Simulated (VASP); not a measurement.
# Hf6TaO16 (a cell with a defect) in VASP: notebook

The runs below take Hf6TaO16 (a cell with a defect) through single point, with PBE.

Everything below comes from runs of VASP 6.6.1. Logs are shortened: lines on timing, memory, paths and dates and some standing lists are left out, and cuts for length are marked.

## (1) The cell of the first run

The cell holds a defect, 23 atoms: a = 7.471 Å, b = 6.784 Å, c = 7.336 Å, α = 63.75°, β = 65.72°, γ = 61.72°.

## (2) Single point, PBE

Contents of INCAR:

```
ALGO = Normal ; EDIFF = 1E-6
ENCUT = 520 ; GGA = PE
GGA_COMPAT = F ; ISIF = 2
ISMEAR = -1 ; LASPH = T
LCHARG = F ; LREAL = F
LWAVE = F ; NBANDS = 100
NELECT = 170.0 ; NELM = 120
PREC = Accurate ; SIGMA = 0.01
```

Contents of KPOINTS:

```
Automatic mesh
0
Gamma
  1 1 1
  0.25 0.25 0.25
```

Contents of POSCAR:

```
Hf6TaO16
1.0
   -0.8929106200      5.2124939800      5.2775973300
    4.2687115500      0.0000000000      5.2725637200
    5.1616221700      5.2124939800     -0.0050336100
Hf Ta O
6 1 16
Direct
    0.4509139305      0.2589857540      0.0411326810
    0.9352430191      0.7786093316      0.5112382678
    0.0223461360      0.7780093538      0.9376570831
    0.1045760717      0.2201707431      0.4824905056
    0.5515536751      0.7491180329      0.9497687303
    0.9905557744      0.2299624869      0.0447741503
    0.6139156844      0.4166134301      0.5013565868
    0.1017495005      0.8652283645      0.6098160216
    0.6624686218      0.3560412738      0.0619700086
    0.0973335592      0.4203628588      0.1421028804
    0.6275436868      0.9136920478      0.6447516915
    0.3458023114      0.6556465073      0.9190904684
    0.8628084158      0.1818228526      0.3885814228
    0.3962742912      0.0907427821      0.3443337584
    0.9039111529      0.5858716417      0.8647172686
    0.2984136148      0.0235691349      0.0492017507
    0.7794430158      0.5075758131      0.5559024113
    0.0591167449      0.1201076544      0.8025325956
    0.5241470317      0.6486616554      0.2798957194
    0.1649750795      0.4815575478      0.4735954422
    0.7036697626      0.9834670812      0.9493211153
    0.4027363173      0.3707819177      0.7371251430
    0.9455140664      0.8906685050      0.1986562718
```

Potentials or basis: VASP PAW PBE potentials, release 64 (Hf_pv, Ta_pv, O).

On the command line:

```console
cat potpaw_PBE.64/Hf_pv/POTCAR potpaw_PBE.64/Ta_pv/POTCAR potpaw_PBE.64/O/POTCAR > POTCAR
mpirun -np 1 vasp_std > vasp.out
```

OUTCAR:

```text
EDIFF = 1E-6
   ENCUT = 520
   GGA = PE
   ISIF = 2
   ISMEAR = -1
   LASPH = T
   LREAL = F
   NELECT = 170.0
   NELM = 120
   PREC = Accurate

 ion  position               nearest neighbor table
   1  0.451  0.259  0.041-  14 1.97   9 2.06  21 2.06  22 2.14  10 2.26  12 2.26  16 2.33   4 3.20
                             7 3.44   5 3.47   5 3.49   3 3.49   6 3.53
   2  0.935  0.779  0.511-  20 1.98  11 2.01  23 2.05   8 2.06  15 2.30  13 2.32  17 2.45   5 3.32
                             3 3.45   4 3.46   6 3.47   4 3.66
   3  0.022  0.778  0.938-   8 2.09  21 2.10  12 2.12  23 2.13  10 2.15  18 2.19  15 2.21   6 3.37
                             4 3.42   2 3.45   1 3.49   6 3.55   5 3.58
   4  0.105  0.220  0.482-  14 1.92  20 2.00  18 2.06   8 2.17  10 2.26  17 2.31  13 2.33   1 3.20
                             7 3.22   3 3.42   2 3.46   6 3.61   2 3.66
   5  0.552  0.749  0.950-  11 1.98  12 2.04  16 2.07  19 2.15   9 2.24  15 2.25  21 2.35   2 3.32
                             1 3.47   1 3.49   6 3.52   3 3.58
   6  0.991  0.230  0.045-  18 2.01  16 2.05  15 2.10   9 2.15  23 2.19  13 2.23  10 2.25   3 3.37
                             2 3.47   5 3.52   1 3.53   3 3.55   4 3.61   7 3.66
   7  0.614  0.417  0.501-  19 1.79  22 1.82  17 1.85  13 1.94   4 3.22   1 3.44   6 3.66
   8  0.102  0.865  0.610-   2 2.06   3 2.09   4 2.17
   9  0.662  0.356  0.062-   1 2.06   6 2.15   5 2.24
  10  0.097  0.420  0.142-   3 2.15   6 2.25   1 2.26   4 2.26
  11  0.628  0.914  0.645-   5 1.98   2 2.01
  12  0.346  0.656  0.919-   5 2.04   3 2.12   1 2.26
  13  0.863  0.182  0.389-   7 1.94   6 2.23   2 2.32   4 2.33
  14  0.396  0.091  0.344-   4 1.92   1 1.97
  15  0.904  0.586  0.865-   6 2.10   3 2.21   5 2.25   2 2.30
  16  0.298  0.024  0.049-   6 2.05   5 2.07   1 2.33
  17  0.779  0.508  0.556-   7 1.85   4 2.31   2 2.45
  18  0.059  0.120  0.803-   6 2.01   4 2.06   3 2.19
  19  0.524  0.649  0.280-   7 1.79   5 2.15
  20  0.165  0.482  0.474-   2 1.98   4 2.00
  21  0.704  0.983  0.949-   1 2.06   3 2.10   5 2.35
  22  0.403  0.371  0.737-   7 1.82   1 2.14
  23  0.946  0.891  0.199-   2 2.05   3 2.13   6 2.19

  LATTYP: Found a base centered monoclinic cell.
 ALAT       =    10.3232492488
 B/A-ratio  =     1.0098552993
 C/A-ratio  =     0.6571515129
 COS(beta)  =    -0.6284796796

  Lattice vectors:

 A1 = (  -5.1616221700,   5.2124939800,   0.0050336100)
 A2 = (  -5.1616221700,  -5.2124939800,   0.0050336100)
 A3 = (   4.2687115500,   0.0000000000,   5.2725637200)

Analysis of symmetry for initial positions (statically):
=====================================================================
 Subroutine PRICEL returns:
 Original cell was already a primitive cell.

 Routine SETGRP: Setting up the symmetry group for a
 base centered monoclinic supercell.

 Subroutine GETGRP returns: Found  1 space group operations
 (whereof  1 operations were pure point group operations)
 out of a pool of  4 trial point group operations.

The static configuration has the point symmetry C_1 .

Analysis of symmetry for dynamics (positions and initial velocities):
=====================================================================
 Subroutine PRICEL returns:
 Original cell was already a primitive cell.

 Routine SETGRP: Setting up the symmetry group for a
 base centered monoclinic supercell.

 Subroutine GETGRP returns: Found  1 space group operations
 (whereof  1 operations were pure point group operations)
 out of a pool of  4 trial point group operations.

The dynamic configuration has the point symmetry C_1 .

 Subroutine INISYM returns: Found  1 space group operations
 (whereof  1 operations are pure point group operations),
 and found     1 'primitive' translations

----------------------------------------------------------------------------------------

                                     Primitive cell

  volume of cell :     283.9399

  direct lattice vectors                    reciprocal lattice vectors
    -0.892910620  5.212493980  5.277597330    -0.096792351  0.095923372  0.078363895
     4.268711550  0.000000000  5.272563720     0.096977163 -0.095923372  0.111147536
     5.161622170  5.212493980 -0.005033610     0.096792351  0.095923372 -0.078363895

  length of vectors
     7.471306207  6.783938862  7.335697803     0.157197177  0.175953511  0.157197177

  position of ions in fractional coordinates (direct lattice)
     0.450913931  0.258985754  0.041132681
     0.935243019  0.778609332  0.511238268
     0.022346136  0.778009354  0.937657083
     0.104576072  0.220170743  0.482490506
     0.551553675  0.749118033  0.949768730
     0.990555774  0.229962487  0.044774150
[... 15 lines left out ...]
     0.402736317  0.370781918  0.737125143
     0.945514066  0.890668505  0.198656272

  ion indices of the primitive-cell ions
   primitive index   ion index
                 1           1
                 2           2
                 3           3
                 4           4
                 5           5
                 6           6
[... 15 lines left out ...]
                22          22
                23          23

----------------------------------------------------------------------------------------

 KPOINTS: Automatic mesh

Automatic generation of k-mesh.
 Grid dimensions read from file:
 generate k-points for:    1    1    1

 Generating k-lattice:

  Cartesian coordinates                     Fractional coordinates (reciprocal lattice)
    -0.096792351  0.095923372  0.078363895     1.000000000  0.000000000  0.000000000
     0.096977163 -0.095923372  0.111147536     0.000000000  1.000000000 -0.000000000
     0.096792351  0.095923372 -0.078363895     0.000000000 -0.000000000  1.000000000

  Length of vectors
     0.157197177  0.175953511  0.157197177

  Shift w.r.t. Gamma in fractional coordinates (k-lattice)
     0.250000000  0.250000000  0.250000000

 Subroutine IBZKPT returns following result:
 ===========================================

 Found      2 irreducible k-points:

 Following reciprocal coordinates:
            Coordinates               Weight
  0.250000  0.250000  0.250000      2.000000
 -0.000000 -0.250000 -0.000000      2.000000
   k-points           NKPTS =      2   k-points in BZ     NKDIM =      2   number of bands    NBANDS=    100
   number of dos      NEDOS =    301   number of ions     NIONS =     23
   total plane-waves  NPLWV = 156800
   dimension x,y,z NGX =    56 NGY =   50 NGZ =   56
   dimension x,y,z NGXF=   112 NGYF=  100 NGZF=  112
   ions per type =               6   1  16
   NGX,Y,Z   is equivalent  to a cutoff of  12.46, 12.25, 12.69 a.u.
   NGXF,Y,Z  is equivalent  to a cutoff of  24.92, 24.51, 25.38 a.u.
 SYSTEM =  unknown system
   PREC   = accura    normal or accurate (medium, high low for compatibility)
   ISTART =      0    job   : 0-new  1-cont  2-samecut
   ICHARG =      2    charge: 1-file 2-atom 10-const
   ISPIN  =      1    spin polarized calculation?
   LNONCOLLINEAR =      F non collinear calculations
   LSORBIT =      F    spin-orbit coupling
   LASPH  =      T    aspherical Exc in radial PAW
   ENCUT  =  520.0 eV  38.22 Ry    6.18 a.u.  13.89 12.61 13.64*2*pi/ulx,y,z
   NELM   =    120;   NELMIN=  2; NELMDL= -5     # of ELM steps
   EDIFF  = 0.1E-05   stopping-criterion for ELM
   LREAL  =      F    real-space projection
   EDIFFG = 0.1E-04   stopping-criterion for IOM
   NSW    =      0    number of steps for IOM
   IBRION =     -1    ionic relax: 0-MD 1-quasi-New 2-CG
   NFREE  =      0    steps in history (QN), initial steepest desc. (CG)
   ISIF   =      2    stress and relaxation
   ISYM   =      2    0-nonsym 1-usesym 2-fastsym
   POTIM  = 0.5000    time-step for ionic-motion
   TEBEG  =    0.0;   TEEND  =   0.0 temperature during run
   PSTRESS=    0.0 pullay stress
   NELECT =     170.0000    total number of electrons
   NUPDOWN=      -1.0000    fix difference up-down
   EMIN   =  10.00;   EMAX   =-10.00  energy-range for DOS
   EFERMI =   0.00;   METHOD = LEGACY
   ISMEAR =    -1;   SIGMA  =   0.01  broadening in eV -4-tet -1-fermi 0-gaus
   EFERMI_NEDOS =   21; number of points for ismear=-14 and -15
   IALGO  =     38    algorithm
   IMIX   =      4    mixing-type and parameters
     AMIX     =   0.40;   BMIX     =  1.00
     AMIX_MAG =   1.60;   BMIX_MAG =  1.00
  volume/ion in A,a.u.               =      12.35        83.31
  Fermi-wavevector in a.u.,A,eV,Ry     =   1.379799  2.607441 25.903371  1.903844
  Thomas-Fermi vector in A             =   2.504735
   LORBIT       =      0    0 simple, 1 ext, 2 COOP (PROOUT), +10 PAW based schemes
   GGA     = PE    functional components
   LHFCALC =     F    Hartree Fock is set to
   AEXX    =    0.0000 exact exchange contribution
   IVDW    =     0    specifies the selected vdW correction
   LEPSILON=     F    determine dielectric tensor
   LRPA    =     F    only Hartree local field effects (RPA)
 non-spin polarized calculation
  energy-cutoff  :      520.00
  volume of cell :      283.94
 maximum number of plane-waves:      7636
 NGX is ok and might be reduce to    56
   NGX = 27   NGY = 25   NGZ = 27

 number of electron     170.0000005 magnetization

 Free energy of the ion-electron system (eV)
  ---------------------------------------------------
  ext. energy  EPLUGINS =         0.00000000
  ---------------------------------------------------
  free energy    TOTEN  =      -211.97095898 eV

  energy without entropy =     -211.97095898  energy(sigma->0) =     -211.97095898

 E-fermi :   2.6191     XC(G=0): -10.9796

 val. band max:        2.2694533418   @ k =   0.2500   0.2500   0.2500
 cond. band min:       6.1204014706   @ k =  -0.0000  -0.2500  -0.0000
 fundamental gap:      3.8509481287
 Fermi energy:         2.6191454322

 k-point     1 :       0.2500    0.2500    0.2500
  band No.  band energies     occupation
      1     -32.2956      2.00000
      2     -32.1928      2.00000
      3     -32.1733      2.00000
      4     -27.5300      2.00000
      5     -27.4579      2.00000
      6     -27.3811      2.00000
[... 89 lines left out ...]
     96       7.9870      0.00000
     97       8.2709      0.00000

 k-point     2 :      -0.0000   -0.2500   -0.0000
  band No.  band energies     occupation
      1     -32.2957      2.00000
      2     -32.1928      2.00000
      3     -32.1733      2.00000
      4     -27.5329      2.00000
      5     -27.4540      2.00000
      6     -27.3756      2.00000
[... 89 lines left out ...]
     96       7.9629      0.00000
     97       8.2186      0.00000
 [bands above 97 left out]

------------------------ aborting loop because EDIFF is reached ----------------------------------------

  FORCE on cell =-STRESS in cart. coord.  units (eV):
  Direction    XX          YY          ZZ          XY          YZ          ZX
  --------------------------------------------------------------------------------------
  -------------------------------------------------------------------------------------
  Total       27.2294368     31.5042710     27.6039744      2.9672076     -2.2233426     -4.0929585
  in kB      153.6465728    177.7680276    155.7599632     16.7429568    -12.5455760    -23.0951909
  external PRESSURE =     162.3915212 kB  Pullay stress =       0.0000000 kB

 VOLUME and BASIS-vectors are now :
 -----------------------------------------------------------------------------
  energy-cutoff  :      520.00
  volume of cell :      283.94
      direct lattice vectors                 reciprocal lattice vectors
    -0.892910620  5.212493980  5.277597330    -0.096792351  0.095923372  0.078363895
     4.268711550  0.000000000  5.272563720     0.096977163 -0.095923372  0.111147536
     5.161622170  5.212493980 -0.005033610     0.096792351  0.095923372 -0.078363895

 POSITION                                       TOTAL-FORCE (eV/Angst)
 -----------------------------------------------------------------------------------
      0.91522      2.56479      3.74505         0.020222     -0.097941      0.113634
      5.12739      7.53978      9.03853        -0.033216      0.068835      0.015193
      8.14098      5.00401      4.21532        -0.083016     -0.036304      0.110710
      3.33690      3.06008      1.71035         0.046545      0.053893      0.025948
      7.60763      7.82563      6.85587         0.043385      0.029772     -0.094228
      0.32827      5.39665      6.44002        -0.016407      0.045058     -0.007085
[... 15 lines left out ...]
      5.02792      5.94152      4.07674         0.432278      0.111112     -0.156355
      3.98314      5.96398      9.68515        -0.052388      0.095521     -0.000154
 -----------------------------------------------------------------------------------
    total drift:                                0.000634      0.000483      0.000871

  FREE ENERGIE OF THE ION-ELECTRON SYSTEM (eV)
  ---------------------------------------------------
  free  energy   TOTEN  =      -211.9709589770 eV

  energy  without entropy=     -211.9709589770  energy(sigma->0) =     -211.97095898
```

Run time: 4 min. Hardware: 1 thread of Intel Xeon 8259CL, shared host; peak memory 0.42 GiB.

Results:

```
Free energy   : -211.9710 eV
Largest force : 0.671 eV/Å
```

Forces in eV/Å, atoms in the order of the input:
```
Hf   0.020 -0.098  0.114
Hf  -0.033  0.069  0.015
Hf  -0.083 -0.036  0.111
Hf   0.047  0.054  0.026
Hf   0.043  0.030 -0.094
Hf  -0.016  0.045 -0.007
Ta  -0.554  0.232 -0.300
O    0.167 -0.058 -0.102
O   -0.120 -0.066  0.067
O   -0.068 -0.011  0.010
O    0.073  0.150  0.003
O    0.472  0.204 -0.109
O   -0.483  0.116 -0.037
O    0.059 -0.117  0.095
O    0.105 -0.027 -0.009
O    0.011 -0.004  0.077
O    0.009  0.043  0.059
O   -0.084 -0.103  0.000
O   -0.081 -0.319  0.284
O    0.056 -0.196 -0.079
O    0.082 -0.115  0.033
O    0.432  0.111 -0.156
O   -0.052  0.096  0.000
```

Caveat: the k points lie up to 1.11 Å⁻¹ apart; the cell carries a net charge on a neutralising background, which shifts energy and pressure; the cell is charged against a uniform background, so pressure and absolute levels hang on convention; spin-orbit coupling is left out, which moves the levels of the heavy elements.

## (3) Single point, PBE

Contents of INCAR:

```
SYSTEM = Hf6TaO16
  ALGO = Normal
  EDIFF = 1E-6
  ENCUT = 520
  GGA = PE
  GGA_COMPAT = .FALSE.
  ISIF = 2
  ISMEAR = -1
  LASPH = .TRUE.
  LCHARG = .TRUE.
  LELF = .TRUE.
  LREAL = .FALSE.
  LVHAR = .TRUE.
  LWAVE = .FALSE.
  NBANDS = 100
  NELECT = 170.0
  NELM = 120
  PREC = Accurate
  SIGMA = 0.01
```

KPOINTS is that of step 2.

Contents of POSCAR:

```
Hf6TaO16
1.0
   -0.8929106200      5.2124939800      5.2775973300
    4.2687115500      0.0000000000      5.2725637200
    5.1616221700      5.2124939800     -0.0050336100
Hf Ta O
6 1 16
Direct
    0.4555203039      0.2447845158      0.0462285730
    0.9360604369      0.7834692874      0.5127141859
    0.0219027859      0.7852113497      0.9366953476
    0.0936042253      0.2334332572      0.4895358247
    0.5544411757      0.7466971391      0.9461428115
    0.9811454663      0.2359401930      0.0646445184
    0.5657151938      0.5209570441      0.5322634364
    0.1084423417      0.8647257149      0.6082007881
    0.6596979435      0.3573965501      0.0560609647
    0.1146218225      0.4289771019      0.1336871453
    0.6323052453      0.9099597517      0.6474970961
    0.3751936188      0.6478036919      0.8594397495
    0.8416958630      0.2333047108      0.3990760256
    0.3912742588      0.0810124306      0.3512758554
    0.9077317844      0.5847322596      0.8701388540
    0.2921220820      0.0187022086      0.0537002838
    0.7984097669      0.5258956827      0.5633633166
    0.0540907910      0.1226459588      0.8093688153
    0.5289762670      0.6421899755      0.2718329073
    0.1716472680      0.4888018191      0.4684313609
    0.7050601962      0.9660585061      0.9630940565
    0.4348104191      0.3213137015      0.7303450752
    0.9450603649      0.8977332715      0.2018305519
```

Potentials or basis: VASP PAW PBE potentials, release 64 (Hf_pv, Ta_pv, O).

On the command line:

```console
cat potpaw_PBE.64/Hf_pv/POTCAR potpaw_PBE.64/Ta_pv/POTCAR potpaw_PBE.64/O/POTCAR > POTCAR
mpirun -np 1 vasp_std > vasp.out
```

It took 3.9 min on 1 thread of Intel Xeon 8259CL, shared host; peak memory 0.41 GiB.

It converged, with:

* Free energy: -210.5871 eV
* Largest force: 0.382 eV/Å

Forces on the atoms (eV/Å):
```
Hf   0.077 -0.081  0.001
Hf  -0.096  0.032 -0.098
Hf  -0.042 -0.034  0.135
Hf   0.131  0.048  0.094
Hf  -0.014  0.028 -0.061
Hf  -0.007 -0.051 -0.003
Ta  -0.001 -0.026  0.179
O    0.126 -0.052 -0.071
O   -0.137 -0.051  0.052
O   -0.096  0.023  0.015
O   -0.002  0.134  0.007
O    0.173  0.128 -0.049
O   -0.111  0.115  0.022
O   -0.031 -0.089  0.015
O    0.099  0.006 -0.028
O   -0.049  0.004 -0.007
O   -0.037  0.244  0.172
O   -0.028 -0.082 -0.058
O   -0.086 -0.361  0.089
O   -0.013 -0.168 -0.106
O    0.067 -0.045 -0.025
O    0.091  0.188 -0.265
O   -0.013  0.088 -0.010
```

Levels at points of the mesh, in eV from the Fermi level:
| k point | band 82 | band 83 | band 84 | band 85 | band 86 | band 87 | band 88 | band 89 |
| --- | --- | --- | --- | --- | --- | --- | --- | --- |
| (0.25, 0.25, 0.25) | -0.66 | -0.59 | -0.39 | -0.30 | 3.10 | 3.20 | 3.75 | 4.15 |

Caveat: the k points lie up to 1.11 Å⁻¹ apart; the cell carries a net charge on a neutralising background, which shifts energy and pressure; the cell is charged against a uniform background, so pressure and absolute levels hang on convention; spin-orbit coupling is left out, which moves the levels of the heavy elements.

[end of part 1 of 2]
